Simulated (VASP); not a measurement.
# GdIn (Pm-3m) in VASP: notebook, part 2 of 2

VASP 6.6.1. The steps go on from the part before.

**4. Single point, LDA**

This run uses another cell than the first one, of 28.09 Å³/atom.

Input file INCAR:

```
  PREC = Accurate
  ENCUT = 690
  EDIFF = 1E-6
  ISMEAR = -1
  SIGMA = 0.03
  LREAL = False
  LASPH = True
  NELM = 300
  ALGO = All
  ISIF = 2
  LWAVE = False
  LCHARG = True
  GGA = CA
  LVHAR = True
  NBANDS = 22
  GGA_COMPAT = False
  LMAXMIX = 6
  ISEARCH = 1
  KPAR = 4
```

Input file KPOINTS:

```
regular mesh
0
Gamma
  10 10 10
```

Input file POSCAR:

```
GdIn
1.0
    3.8300000000      0.0000000000      0.0000000000
    0.0000000000      3.8300000000      0.0000000000
    0.0000000000      0.0000000000      3.8300000000
Gd In
1 1
Direct
    0.0000000000      0.0000000000      0.0000000000
    0.5000000000      0.5000000000      0.5000000000
```

Potentials or basis: VASP PAW PBE potentials, release 64 (Gd, In_d).

Run with:

```console
> cat potpaw_PBE.64/Gd/POTCAR potpaw_PBE.64/In_d/POTCAR > POTCAR
> mpirun -np 4 vasp_std > vasp.out
```

OUTCAR:

```text
PREC = Accurate
   ENCUT = 690
   EDIFF = 1E-6
   ISMEAR = -1
   LREAL = False
   LASPH = True
   NELM = 300
   ISIF = 2
   GGA = CA

 ion  position               nearest neighbor table
   1  0.000  0.000  0.000-   2 3.32   2 3.32   2 3.32   2 3.32   2 3.32   2 3.32   2 3.32   2 3.32

   2  0.500  0.500  0.500-   1 3.32   1 3.32   1 3.32   1 3.32   1 3.32   1 3.32   1 3.32   1 3.32

  LATTYP: Found a simple cubic cell.
 ALAT       =     3.8300000000

  Lattice vectors:

 A1 = (   3.8300000000,   0.0000000000,   0.0000000000)
 A2 = (   0.0000000000,   3.8300000000,   0.0000000000)
 A3 = (   0.0000000000,   0.0000000000,   3.8300000000)

Analysis of symmetry for initial positions (statically):
=====================================================================
 Subroutine PRICEL returns:
 Original cell was already a primitive cell.

 Routine SETGRP: Setting up the symmetry group for a
 simple cubic supercell.

 Subroutine GETGRP returns: Found 48 space group operations
 (whereof 48 operations were pure point group operations)
 out of a pool of 48 trial point group operations.

The static configuration has the point symmetry O_h .

Analysis of symmetry for dynamics (positions and initial velocities):
=====================================================================
 Subroutine PRICEL returns:
 Original cell was already a primitive cell.

 Routine SETGRP: Setting up the symmetry group for a
 simple cubic supercell.

 Subroutine GETGRP returns: Found 48 space group operations
 (whereof 48 operations were pure point group operations)
 out of a pool of 48 trial point group operations.

The dynamic configuration has the point symmetry O_h .

 Subroutine INISYM returns: Found 48 space group operations
 (whereof 48 operations are pure point group operations),
 and found     1 'primitive' translations

[... 109 lines left out ...]
   ISMEAR =    -1;   SIGMA  =   0.03  broadening in eV -4-tet -1-fermi 0-gaus
   EFERMI_NEDOS =   21; number of points for ismear=-14 and -15
   IALGO  =     58    algorithm
   IMIX   =      4    mixing-type and parameters
     AMIX     =   0.40;   BMIX     =  1.00
     AMIX_MAG =   1.60;   BMIX_MAG =  1.00
  volume/ion in A,a.u.               =      28.09       189.57
  Fermi-wavevector in a.u.,A,eV,Ry     =   1.342755  2.537438 24.531164  1.802990
  Thomas-Fermi vector in A             =   2.470883
   LORBIT       =      0    0 simple, 1 ext, 2 COOP (PROOUT), +10 PAW based schemes
   GGA     = CA    functional components
   LHFCALC =     F    Hartree Fock is set to
   AEXX    =    0.0000 exact exchange contribution
   IVDW    =     0    specifies the selected vdW correction
   LEPSILON=     F    determine dielectric tensor
   LRPA    =     F    only Hartree local field effects (RPA)
 non-spin polarized calculation
  energy-cutoff  :      690.00
  volume of cell :       56.18
 maximum number of plane-waves:      2360
 NGX is ok and might be reduce to    36
   NGX = 17   NGY = 17   NGZ = 17

 number of electron      31.0000004 magnetization

 Free energy of the ion-electron system (eV)
  ---------------------------------------------------
  ext. energy  EPLUGINS =         0.00000000
  ---------------------------------------------------
  free energy    TOTEN  =        -9.17048979 eV

  energy without entropy =       -8.99000821  energy(sigma->0) =       -9.08024900

 E-fermi :   4.8538     XC(G=0): -10.5931

 val. band max:        4.8563623187   @ k =   0.4000   0.1000   0.1000
 cond. band min:       4.8571422462   @ k =   0.3000   0.0000   0.0000
 fundamental gap:      0.0007799275
 Fermi energy:         4.8538438496

 k-point     1 :       0.0000    0.0000    0.0000
  band No.  band energies     occupation
      1     -37.1817      2.00000
      2     -15.2696      2.00000
      3     -15.2696      2.00000
      4     -15.2696      2.00000
      5      -9.2757      2.00000
      6      -9.2757      2.00000
[... 589 lines left out ...]
     21       6.5237      0.00000
     22       8.7653      0.00000

 [... further k-points ...]

------------------------ aborting loop because EDIFF is reached ----------------------------------------

  FORCE on cell =-STRESS in cart. coord.  units (eV):
  Direction    XX          YY          ZZ          XY          YZ          ZX
  --------------------------------------------------------------------------------------
  -------------------------------------------------------------------------------------
  Total       -1.7451465     -1.7451465     -1.7451465     -0.0000000     -0.0000000     -0.0000000
  in kB      -49.7675372    -49.7675372    -49.7675372     -0.0000000     -0.0000000     -0.0000000
  external PRESSURE =     -49.7675372 kB  Pullay stress =       0.0000000 kB

 VOLUME and BASIS-vectors are now :
 -----------------------------------------------------------------------------
  energy-cutoff  :      690.00
  volume of cell :       56.18
      direct lattice vectors                 reciprocal lattice vectors
     3.830000000  0.000000000  0.000000000     0.261096606  0.000000000  0.000000000
     0.000000000  3.830000000  0.000000000     0.000000000  0.261096606  0.000000000
     0.000000000  0.000000000  3.830000000     0.000000000  0.000000000  0.261096606

 POSITION                                       TOTAL-FORCE (eV/Angst)
 -----------------------------------------------------------------------------------
      0.00000      0.00000      0.00000         0.000000      0.000000      0.000000
      1.91500      1.91500      1.91500         0.000000      0.000000      0.000000
 -----------------------------------------------------------------------------------
    total drift:                                0.000000      0.000000      0.000000

  FREE ENERGIE OF THE ION-ELECTRON SYSTEM (eV)
  ---------------------------------------------------
  free  energy   TOTEN  =        -9.1704897919 eV

  energy  without entropy=       -8.9900056511  energy(sigma->0) =       -9.08024772
```

OSZICAR:

```text
N       E                     dE             d eps       ncg     rms           ort
DAV:   1     0.225186277048E+03    0.22519E+03   -0.15923E+04  1232   0.905E+03
DAV:   2     0.319408007092E+02   -0.19325E+03   -0.17147E+03  1232   0.479E+02
DAV:   3    -0.558014045369E+01   -0.37521E+02   -0.35679E+02  1232   0.183E+02
DAV:   4    -0.897692563908E+01   -0.33968E+01   -0.32572E+01  1232   0.482E+01
DAV:   5    -0.932867043120E+01   -0.35174E+00   -0.30164E+00  1232   0.143E+01
SDA:   6    -0.795396430226E+01    0.13747E+01   -0.30164E+00  1232   0.463E+02   0.000E+00
CGA:   7    -0.894080338978E+01   -0.98684E+00   -0.98590E+00  1232   0.148E+01   0.124E+00
CGA:   8    -0.910540998963E+01   -0.16461E+00   -0.16622E+00  1232   0.385E+00  -0.442E-03
CGA:   9    -0.912132181930E+01   -0.15912E-01   -0.15912E-01  1232   0.160E+00  -0.158E-03
CGA:  10    -0.913506188566E+01   -0.13740E-01   -0.13722E-01  1232   0.844E-01   0.964E-04
CGA:  11    -0.914915048111E+01   -0.14089E-01   -0.14093E-01  1232   0.773E-01  -0.185E-03
CGA:  12    -0.915525958250E+01   -0.61091E-02   -0.61132E-02  1232   0.327E-01  -0.250E-04
[... 30 lines left out ...]
CGA:  43    -0.917048884792E+01   -0.12168E-05   -0.12170E-05  1232   0.503E-05   0.440E-08
CGA:  44    -0.917048979188E+01   -0.94397E-06   -0.94422E-06  1232   0.885E-05   0.870E-09
   1 F= -.91704898E+01 E0= -.90802477E+01  d E =-.180484E+00
```

It took 2 min on 4 MPI ranks of AMD EPYC 7R43 (Zen 3), shared host; peak memory 0.33 GiB.

Results:

- Free energy: -9.1705 eV
- Pressure: -5.0 GPa
- Band gap on the k mesh: zero (an odd number of electrons rules out a gap without spin polarisation)

Caveat: the cell stands under tension; the PAW data sets were made with another functional, which shifts forces and pressure a little; spin-orbit coupling is left out, which moves the levels of the heavy elements; semilocal functionals describe open f shells poorly, which spoils levels, moments and volumes.

**5. Single point, LDA (23.03 Å³/atom)**

This run uses another cell than the first one, of 23.03 Å³/atom.

Input file INCAR:

```
SYSTEM = GdIn
PREC = Accurate
ENCUT = 690
EDIFF = 1E-6
ISMEAR = -1
SIGMA = 0.03
LREAL = .False.
LASPH = .True.
NELM = 300
ALGO = All
ISIF = 2
LWAVE = .False.
LCHARG = .False.
GGA = CA
NBANDS = 22
GGA_COMPAT = .False.
LMAXMIX = 6
ISEARCH = 1
KPAR = 4
```

Input file KPOINTS:

```
Automatic mesh
0
Gamma
  10 10 10
  0 0 0
```

Input file POSCAR:

```
GdIn
1.0
    3.5848423217      0.0000000000      0.0000000000
    0.0000000000      3.5848423217      0.0000000000
    0.0000000000      0.0000000000      3.5848423217
Gd In
1 1
Direct
    0.0000000000      0.0000000000      0.0000000000
    0.5000000000      0.5000000000      0.5000000000
```

Run with:

```console
> cat potpaw_PBE.64/Gd/POTCAR potpaw_PBE.64/In_d/POTCAR > POTCAR
> mpirun -np 4 vasp_std > vasp.out
```

It took 45 s on 4 MPI ranks of AMD EPYC 9R45 (Zen 5), shared host; peak memory 0.27 GiB.

The run converged. Its results:

| Quantity | Value |
| --- | --- |
| Free energy | -9.2018 eV |
| Pressure | 5.8 GPa |
| Band gap on the k mesh | zero (an odd number of electrons rules out a gap without spin polarisation) |

Levels at points of the mesh, in eV from the Fermi level:
| k point | band 12 | band 13 | band 14 | band 15 | band 16 | band 17 | band 18 | band 19 | band 20 | band 21 |
| --- | --- | --- | --- | --- | --- | --- | --- | --- | --- | --- |
| (0.00, 0.00, 0.00) | -0.09 | -0.09 | -0.09 | -0.09 | -0.09 | 0.03 | 0.03 | 0.04 | 4.36 | 4.36 |
| (0.50, 0.00, 0.00) | -0.17 | -0.06 | -0.03 | -0.03 | 0.04 | 0.11 | 0.11 | 0.53 | 1.14 | 1.14 |
| (0.50, 0.50, 0.00) | -0.95 | -0.12 | -0.04 | -0.04 | 0.06 | 0.13 | 0.27 | 0.31 | 0.31 | 3.35 |
| (0.50, 0.50, 0.50) | -2.70 | -2.57 | -0.02 | -0.02 | -0.02 | 0.04 | 0.04 | 0.04 | 0.57 | 6.07 |

Caveat: the cell stands under pressure; the PAW data sets were made with another functional, which shifts forces and pressure a little; spin-orbit coupling is left out, which moves the levels of the heavy elements; semilocal functionals describe open f shells poorly, which spoils levels, moments and volumes.

**6. Single point, LDA (21.35 Å³/atom)**

This run uses another cell than the first one, of 21.35 Å³/atom.

Input file INCAR:

```
SYSTEM = GdIn
PREC     = Accurate       ! precision mode
ENCUT    = 690            ! plane-wave cutoff, eV
EDIFF    = 1E-6           ! SCF threshold, eV
ISMEAR   = -1             ! smearing method
SIGMA    = 0.03           ! smearing width, eV
LREAL    = .FALSE.        ! projectors in reciprocal space
LASPH    = .TRUE.         ! aspherical terms in the spheres
NELM     = 300            ! most SCF steps
ALGO     = All            ! electronic algorithm
ISIF     = 2              ! what is computed and relaxed
LWAVE    = .FALSE.        ! write WAVECAR
LCHARG   = .FALSE.        ! write CHGCAR
GGA      = CA             ! functional
NBANDS   = 22             ! bands
GGA_COMPAT= .FALSE.      
LMAXMIX  = 6              ! l up to which the mixer works
ISEARCH  = 1            
KPAR     = 4
```

Input file KPOINTS:

```
regular mesh
0
G
  10 10 10
  0 0 0
```

Input file POSCAR:

```
GdIn
1.0
    3.4951834187      0.0000000000      0.0000000000
    0.0000000000      3.4951834187      0.0000000000
    0.0000000000      0.0000000000      3.4951834187
Gd In
1 1
Direct
    0.0000000000      0.0000000000      0.0000000000
    0.5000000000      0.5000000000      0.5000000000
```

Potentials or basis: VASP PAW PBE potentials, release 64 (Gd, In_d).

Run with:

```console
> cat potpaw_PBE.64/Gd/POTCAR potpaw_PBE.64/In_d/POTCAR > POTCAR
> mpirun -np 4 vasp_std > vasp.out
```

It took 79 s on 4 MPI ranks of Intel Xeon Platinum 8559C (Emerald Rapids), shared host; peak memory 0.28 GiB.

Results (log left out):

```
Free energy            : -9.0088 eV
Pressure               : 12.8 GPa
Band gap on the k mesh : zero (an odd number of electrons rules out a gap without spin polarisation)
```

Levels at points of the mesh, in eV from the Fermi level:
```tsv
k point	band 14	band 15	band 16	band 17	band 18	band 19
(0.00, 0.00, 0.00)	-0.09	-0.09	-0.09	-0.07	-0.07	0.05
(0.50, 0.00, 0.00)	-0.03	-0.03	0.04	0.14	0.14	0.39
(0.50, 0.50, 0.00)	-0.04	-0.04	0.08	0.15	0.33	0.41
(0.50, 0.50, 0.50)	-0.02	-0.02	-0.02	0.05	0.05	0.05
```

Caveat: the cell stands under pressure; the PAW data sets were made with another functional, which shifts forces and pressure a little; spin-orbit coupling is left out, which moves the levels of the heavy elements; semilocal functionals describe open f shells poorly, which spoils levels, moments and volumes. Spin polarisation is off, so any magnetic state and its effect on volume and gap are missing.

**7. Summary**

```csv
cell,gap on the mesh (eV),pressure (GPa)
"a = 4.070 Å, 2 atoms",none,-8.6
"a = 3.670 Å, 2 atoms",none,0.9
"a = 3.830 Å, 2 atoms",none,-5.0
"a = 3.585 Å, 2 atoms",none,5.8
"a = 3.495 Å, 2 atoms",none,12.8
```

Alike in all rows: task single point; level LDA; potentials or basis VASP PAW PBE potentials, release 64 (Gd, In_d); no spin polarisation; k mesh 10 × 10 × 10; cutoff (eV) 690; smearing fermi-dirac 0.03 eV.

Caveats: the PAW data sets were made with another functional, which shifts forces and pressure a little; spin-orbit coupling is left out, which moves the levels of the heavy elements; semilocal functionals describe open f shells poorly, which spoils levels, moments and volumes; the cell stands under tension (at least some runs); the cell stands under pressure (at least some runs).

Total energies depend on the potentials used, so only differences within one code and one set of settings carry meaning.
